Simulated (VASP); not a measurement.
# CoAg3C6N6 (P-31m) in VASP: notebook

Runs on CoAg3C6N6. Level: PBE. Tasks: relaxation of cell and atoms.

Everything below comes from runs of VASP 6.6.1. Logs are shortened: lines on timing, memory, paths and dates and some standing lists are left out, and cuts for length are marked.

## (1) The crystal as given

It takes space group P-31m (No. 162, trigonal). The conventional cell has a = 7.489 Å, b = 7.489 Å, c = 6.806 Å, α = 90.00°, β = 90.00°, γ = 120.00°. Co (site symmetry -3m) has 6 C at 1.87 Å as nearest neighbours. Ag (site symmetry 2/m) is surrounded by 2 N at 2.05 Å. Around C (site symmetry m) lie 1 N at 1.17 Å. N (site symmetry m) is surrounded by 1 C at 1.17 Å.

The cell is a database's computed one.

## (2) Relaxation of cell and atoms, PBE

File INCAR:

```
PREC = Accurate
ENCUT = 600
EDIFF = 1E-6
ISMEAR = 0
SIGMA = 0.03
LREAL = F
LASPH = T
NELM = 80
ALGO = Normal
ISIF = 3
LWAVE = F
LCHARG = F
GGA = PE
IBRION = 2
NSW = 90
EDIFFG = -0.01
KPAR = 4
```

File KPOINTS:

```
regular mesh
0
Gamma
  6 6 4
```

File POSCAR:

```
CoAg3C6N6
1.0
    7.4889769639      0.0000000000      0.0000000000
   -3.7444884820      6.4856442991      0.0000000000
    0.0000000000      0.0000000000      6.8057920000
Co Ag C N
1 3 6 6
Direct
    0.0000000000      0.0000000000      0.0000000000
    0.5000000000      0.5000000000      0.5000000000
    0.0000000000      0.5000000000      0.5000000000
    0.5000000000      0.0000000000      0.5000000000
    0.7990050000      0.0000000000      0.8368080000
    0.2009950000      0.2009950000      0.8368080000
    0.0000000000      0.7990050000      0.8368080000
    0.7990050000      0.7990050000      0.1631920000
    0.2009950000      0.0000000000      0.1631920000
    0.0000000000      0.2009950000      0.1631920000
    0.6790180000      0.6790180000      0.2730560000
    0.0000000000      0.6790180000      0.7269440000
    0.3209820000      0.3209820000      0.7269440000
    0.6790180000      0.0000000000      0.7269440000
    0.3209820000      0.0000000000      0.2730560000
    0.0000000000      0.3209820000      0.2730560000
```

Potentials or basis: VASP PAW PBE potentials, release 64 (Co, Ag, C, N).

Launch:

```sh
$ cat potpaw_PBE.64/Co/POTCAR potpaw_PBE.64/Ag/POTCAR potpaw_PBE.64/C/POTCAR potpaw_PBE.64/N/POTCAR > POTCAR
$ mpirun -np 4 vasp_std > vasp.out
```

OUTCAR:

```text
PREC = Accurate
   ENCUT = 600
   EDIFF = 1E-6
   ISMEAR = 0
   LREAL = F
   LASPH = T
   NELM = 80
   ISIF = 3
   GGA = PE
   IBRION = 2
   NSW = 90
   EDIFFG = -0.01

 ion  position               nearest neighbor table
   1  0.000  0.000  0.000-   6 1.87   8 1.87   5 1.87   9 1.87   7 1.87  10 1.87
   2  0.500  0.500  0.500-  11 2.05  13 2.05
   3  0.000  0.500  0.500-  12 2.05  16 2.05
   4  0.500  0.000  0.500-  14 2.05  15 2.05
   5  0.799  0.000  0.837-  14 1.17   1 1.87
   6  0.201  0.201  0.837-  13 1.17   1 1.87
   7  0.000  0.799  0.837-  12 1.17   1 1.87
   8  0.799  0.799  0.163-  11 1.17   1 1.87
   9  0.201  0.000  0.163-  15 1.17   1 1.87
  10  0.000  0.201  0.163-  16 1.17   1 1.87
  11  0.679  0.679  0.273-   8 1.17   2 2.05
  12  0.000  0.679  0.727-   7 1.17   3 2.05
  13  0.321  0.321  0.727-   6 1.17   2 2.05
  14  0.679  0.000  0.727-   5 1.17   4 2.05
  15  0.321  0.000  0.273-   9 1.17   4 2.05
  16  0.000  0.321  0.273-  10 1.17   3 2.05

  LATTYP: Found a hexagonal cell.
 ALAT       =     7.4889769639
 C/A-ratio  =     0.9087745940

  Lattice vectors:

 A1 = (   7.4889769639,   0.0000000000,   0.0000000000)
 A2 = (  -3.7444884820,   6.4856442991,   0.0000000000)
 A3 = (   0.0000000000,   0.0000000000,   6.8057920000)

Analysis of symmetry for initial positions (statically):
=====================================================================
 Subroutine PRICEL returns:
 Original cell was already a primitive cell.

 Routine SETGRP: Setting up the symmetry group for a
 hexagonal supercell.

 Subroutine GETGRP returns: Found 12 space group operations
 (whereof 12 operations were pure point group operations)
 out of a pool of 24 trial point group operations.

The static configuration has the point symmetry D_3d.

Analysis of symmetry for dynamics (positions and initial velocities):
=====================================================================
 Subroutine PRICEL returns:
 Original cell was already a primitive cell.

 Routine SETGRP: Setting up the symmetry group for a
 hexagonal supercell.

 Subroutine GETGRP returns: Found 12 space group operations
 (whereof 12 operations were pure point group operations)
 out of a pool of 24 trial point group operations.

The dynamic configuration has the point symmetry D_3d.

 Subroutine INISYM returns: Found 12 space group operations
 (whereof 12 operations are pure point group operations),
 and found     1 'primitive' translations

----------------------------------------------------------------------------------------

                                     Primitive cell

  volume of cell :     330.5630

  direct lattice vectors                    reciprocal lattice vectors
     7.488976964  0.000000000  0.000000000     0.133529587  0.077093343  0.000000000
    -3.744488482  6.485644299  0.000000000     0.000000000  0.154186686  0.000000000
     0.000000000  0.000000000  6.805792000     0.000000000  0.000000000  0.146933671

  length of vectors
     7.488976964  7.488976964  6.805792000     0.154186686  0.154186686  0.146933671

  position of ions in fractional coordinates (direct lattice)
     0.000000000  0.000000000  0.000000000
     0.500000000  0.500000000  0.500000000
     0.000000000  0.500000000  0.500000000
     0.500000000  0.000000000  0.500000000
     0.799005000  0.000000000  0.836808000
     0.200995000  0.200995000  0.836808000
[... 8 lines left out ...]
     0.320982000  0.000000000  0.273056000
     0.000000000  0.320982000  0.273056000

  ion indices of the primitive-cell ions
   primitive index   ion index
                 1           1
                 2           2
                 3           3
                 4           4
                 5           5
                 6           6
[... 8 lines left out ...]
                15          15
                16          16

----------------------------------------------------------------------------------------

 KPOINTS: regular mesh

Automatic generation of k-mesh.
 Grid dimensions read from file:
 generate k-points for:    6    6    4

 Generating k-lattice:

  Cartesian coordinates                     Fractional coordinates (reciprocal lattice)
     0.022254931  0.012848890  0.000000000     0.166666667  0.000000000  0.000000000
     0.000000000  0.025697781  0.000000000     0.000000000  0.166666667  0.000000000
     0.000000000  0.000000000  0.036733418     0.000000000  0.000000000  0.250000000

  Length of vectors
     0.025697781  0.025697781  0.036733418

  Shift w.r.t. Gamma in fractional coordinates (k-lattice)
     0.000000000  0.000000000  0.000000000

 Subroutine IBZKPT returns following result:
 ===========================================

 Found     24 irreducible k-points:

 Following reciprocal coordinates:
            Coordinates               Weight
  0.000000  0.000000  0.000000      1.000000
  0.166667 -0.000000  0.000000      6.000000
  0.333333 -0.000000  0.000000      6.000000
  0.500000 -0.000000  0.000000      3.000000
  0.166667  0.166667  0.000000      6.000000
  0.333333  0.166667  0.000000     12.000000
[... 16 lines left out ...]
  0.333333  0.166667  0.500000     12.000000
  0.333333  0.333333  0.500000      2.000000
   k-points           NKPTS =     24   k-points in BZ     NKDIM =     24   number of bands    NBANDS=     57
   number of dos      NEDOS =    301   number of ions     NIONS =     16
   total plane-waves  NPLWV = 194400
   dimension x,y,z NGX =    60 NGY =   60 NGZ =   54
   dimension x,y,z NGXF=   120 NGYF=  120 NGZF=  108
   ions per type =               1   3   6   6
   NGX,Y,Z   is equivalent  to a cutoff of  13.32, 13.32, 13.19 a.u.
   NGXF,Y,Z  is equivalent  to a cutoff of  26.64, 26.64, 26.38 a.u.
 SYSTEM =  unknown system
   PREC   = accura    normal or accurate (medium, high low for compatibility)
   ISTART =      0    job   : 0-new  1-cont  2-samecut
   ICHARG =      2    charge: 1-file 2-atom 10-const
   ISPIN  =      1    spin polarized calculation?
   LNONCOLLINEAR =      F non collinear calculations
   LSORBIT =      F    spin-orbit coupling
   LASPH  =      T    aspherical Exc in radial PAW
   ENCUT  =  600.0 eV  44.10 Ry    6.64 a.u.  14.96 14.96 13.59*2*pi/ulx,y,z
   NELM   =     80;   NELMIN=  2; NELMDL= -5     # of ELM steps
   EDIFF  = 0.1E-05   stopping-criterion for ELM
   LREAL  =      F    real-space projection
   EDIFFG = -.1E-01   stopping-criterion for IOM
   NSW    =     90    number of steps for IOM
   IBRION =      2    ionic relax: 0-MD 1-quasi-New 2-CG
   NFREE  =      1    steps in history (QN), initial steepest desc. (CG)
   ISIF   =      3    stress and relaxation
   ISYM   =      2    0-nonsym 1-usesym 2-fastsym
   POTIM  = 0.5000    time-step for ionic-motion
   TEBEG  =    0.0;   TEEND  =   0.0 temperature during run
   PSTRESS=    0.0 pullay stress
   NELECT =      96.0000    total number of electrons
   NUPDOWN=      -1.0000    fix difference up-down
   EMIN   =  10.00;   EMAX   =-10.00  energy-range for DOS
   EFERMI =   0.00;   METHOD = LEGACY
   ISMEAR =     0;   SIGMA  =   0.03  broadening in eV -4-tet -1-fermi 0-gaus
   EFERMI_NEDOS =   21; number of points for ismear=-14 and -15
   IALGO  =     38    algorithm
   IMIX   =      4    mixing-type and parameters
     AMIX     =   0.40;   BMIX     =  1.00
     AMIX_MAG =   1.60;   BMIX_MAG =  1.00
  volume/ion in A,a.u.               =      20.66       139.42
  Fermi-wavevector in a.u.,A,eV,Ry     =   1.084128  2.048704 15.991377  1.175333
  Thomas-Fermi vector in A             =   2.220210
   LORBIT       =      0    0 simple, 1 ext, 2 COOP (PROOUT), +10 PAW based schemes
   GGA     = PE    functional components
   LHFCALC =     F    Hartree Fock is set to
   AEXX    =    0.0000 exact exchange contribution
   IVDW    =     0    specifies the selected vdW correction
   LEPSILON=     F    determine dielectric tensor
   LRPA    =     F    only Hartree local field effects (RPA)
 conjugate gradient relaxation of ions
 non-spin polarized calculation
 Gauss-broadening in eV      SIGMA  =   0.03
  energy-cutoff  :      600.00
  volume of cell :      330.56
 maximum number of plane-waves:     11049
   NGX = 29   NGY = 29   NGZ = 27

--------------------------------------- Ionic step        1  -------------------------------------------

 number of electron      95.9999985 magnetization

 Free energy of the ion-electron system (eV)
  ---------------------------------------------------
  ext. energy  EPLUGINS =         0.00000000
  ---------------------------------------------------
  free energy    TOTEN  =      -114.85881675 eV

  energy without entropy =     -114.85881675  energy(sigma->0) =     -114.85881675

------------------------ aborting loop because EDIFF is reached ----------------------------------------

  FORCE on cell =-STRESS in cart. coord.  units (eV):
  Direction    XX          YY          ZZ          XY          YZ          ZX
  --------------------------------------------------------------------------------------
  -------------------------------------------------------------------------------------
  Total       -0.6993878     -0.6993878     -1.6439948      0.0000000     -0.0000000      0.0000000
  in kB       -3.3898019     -3.3898019     -7.9681358      0.0000000     -0.0000000      0.0000000
  external PRESSURE =      -4.9159132 kB  Pullay stress =       0.0000000 kB
[... 131 lines left out ...]
  FREE ENERGIE OF THE ION-ELECTRON SYSTEM (eV)
  ---------------------------------------------------
  free  energy   TOTEN  =      -114.8681444802 eV

  energy  without entropy=     -114.8681444802  energy(sigma->0) =     -114.86814448

[... ionic steps 4 to 41 ...]

--------------------------------------- Ionic step       42  -------------------------------------------

 number of electron      96.0000001 magnetization

------------------------ aborting loop because EDIFF is reached ----------------------------------------

  FORCE on cell =-STRESS in cart. coord.  units (eV):
  Direction    XX          YY          ZZ          XY          YZ          ZX
  --------------------------------------------------------------------------------------
  -------------------------------------------------------------------------------------
  Total        0.0191078      0.0191078     -0.0901542     -0.0000000      0.0000000      0.0000000
  in kB        0.0927141      0.0927141     -0.4374429     -0.0000000      0.0000000      0.0000000
  external PRESSURE =      -0.0840049 kB  Pullay stress =       0.0000000 kB
[... 85 lines left out ...]
  energy  without entropy=     -114.8711542417  energy(sigma->0) =     -114.87115424

--------------------------------------- Ionic step       44  -------------------------------------------

 number of electron      96.0000001 magnetization

 Free energy of the ion-electron system (eV)
  ---------------------------------------------------
  ext. energy  EPLUGINS =         0.00000000
  ---------------------------------------------------
  free energy    TOTEN  =      -114.87115991 eV

  energy without entropy =     -114.87115991  energy(sigma->0) =     -114.87115991

 E-fermi :  -1.2407     XC(G=0):  -7.4447

 val. band max:       -1.3700789260   @ k =   0.0000   0.0000   0.5000
 cond. band min:       2.0513579983   @ k =   0.5000  -0.0000   0.5000
 fundamental gap:      3.4214369243
 Fermi energy:        -1.2407290657

 k-point     1 :       0.0000    0.0000    0.0000
  band No.  band energies     occupation
      1     -18.0881      2.00000
      2     -17.9139      2.00000
      3     -17.9030      2.00000
      4     -17.9030      2.00000
      5     -17.8957      2.00000
      6     -17.8957      2.00000
[... 1472 lines left out ...]
  FREE ENERGIE OF THE ION-ELECTRON SYSTEM (eV)
  ---------------------------------------------------
  free  energy   TOTEN  =      -114.8711599107 eV

  energy  without entropy=     -114.8711599107  energy(sigma->0) =     -114.87115991

 reached required accuracy - stopping structural energy minimisation
```

Run time: 51 min. Hardware: 4 MPI ranks of Intel Xeon Platinum 8488C (Sapphire Rapids), shared host; peak memory 0.85 GiB.

What came out:

```yaml
Free_energy: -114.8712 eV
Relaxed_volume: 20.64 Å³/atom
Relaxed_cell: a = 7.546 Å, b = 7.546 Å, c = 6.695 Å, α = 90.00°, β = 90.00°, γ = 120.00°
Space_group_after_relaxing_to_0.05_Å: P-31m (No. 162)
Energy_gained_by_relaxing: 0.8 meV/atom
Ionic_steps: 44
Pressure_after_relaxing: 0.0 GPa
Largest_force_after_relaxing: 0.009 eV/Å
Band_gap_on_the_k_mesh: 3.42 eV, indirect (least direct gap 3.51 eV)
```

Forces in eV/Å, atoms in the order of the input:
```
Co   0.000  0.000  0.000
Ag   0.000  0.000  0.000
Ag   0.000  0.000  0.000
Ag   0.000  0.000  0.000
C   -0.009  0.000 -0.002
C    0.004  0.007 -0.002
C    0.004 -0.007 -0.002
C   -0.004 -0.007  0.002
C    0.009  0.000  0.002
C   -0.004  0.007  0.002
N   -0.004 -0.007  0.005
N    0.004 -0.007 -0.005
N    0.004  0.007 -0.005
N   -0.008  0.000 -0.005
N    0.008  0.000  0.005
N   -0.004  0.007  0.005
```

The path:
```
step  energy change (eV)  largest force (eV/Å)  pressure (GPa)  volume (Å³)
   1              0.0000                0.1302           -0.49       330.56
   3             -0.0093                0.2050           -0.12       327.16
   5             -0.0102                0.0384            0.09       326.79
   7             -0.0108                0.0109            0.00       327.20
   9             -0.0108                0.0120            0.00       327.24
  11             -0.0108                0.0257           -0.04       327.36
  13             -0.0109                0.0113           -0.03       327.41
  15             -0.0109                0.0170           -0.01       327.50
  17             -0.0109                0.0144           -0.03       327.69
  19             -0.0110                0.0213           -0.03       327.67
  21             -0.0111                0.0488           -0.02       327.65
  23             -0.0112                0.0323           -0.01       327.62
  25             -0.0113                0.0331            0.10       327.52
  27             -0.0113                0.0136            0.08       327.56
  29             -0.0113                0.0149            0.10       327.66
  31             -0.0116                0.0127            0.07       328.07
  33             -0.0116                0.0666           -0.02       329.92
  35             -0.0118                0.0827           -0.08       329.46
  37             -0.0119                0.0346           -0.03       329.47
  39             -0.0122                0.0101           -0.06       330.30
  41             -0.0123                0.0370           -0.03       330.22
  43             -0.0123                0.0101            0.01       330.18
  44             -0.0123                0.0095            0.01       330.18
```

Final structure:
```
Co Ag C N
1.0
     7.54615    0.00000    0.00000
    -3.77307    6.53516    0.00000
     0.00000    0.00000    6.69534
Co Ag C N
1 3 6 6
Direct
  0.00000 0.00000 0.00000
  0.50000 0.50000 0.50000
  0.00000 0.50000 0.50000
  0.50000 0.00000 0.50000
  0.80056 0.00000 0.83462
  0.19944 0.19944 0.83462
  0.00000 0.80056 0.83462
  0.80056 0.80056 0.16538
  0.19944 0.00000 0.16538
  0.00000 0.19944 0.16538
  0.68096 0.68096 0.27623
  0.00000 0.68096 0.72377
  0.31904 0.31904 0.72377
  0.68096 0.00000 0.72377
  0.31904 0.00000 0.27623
  0.00000 0.31904 0.27623
```

Caveat: the standard files for N, O and F lose accuracy on very short bonds.

(Part 1 of 2 ends here.)
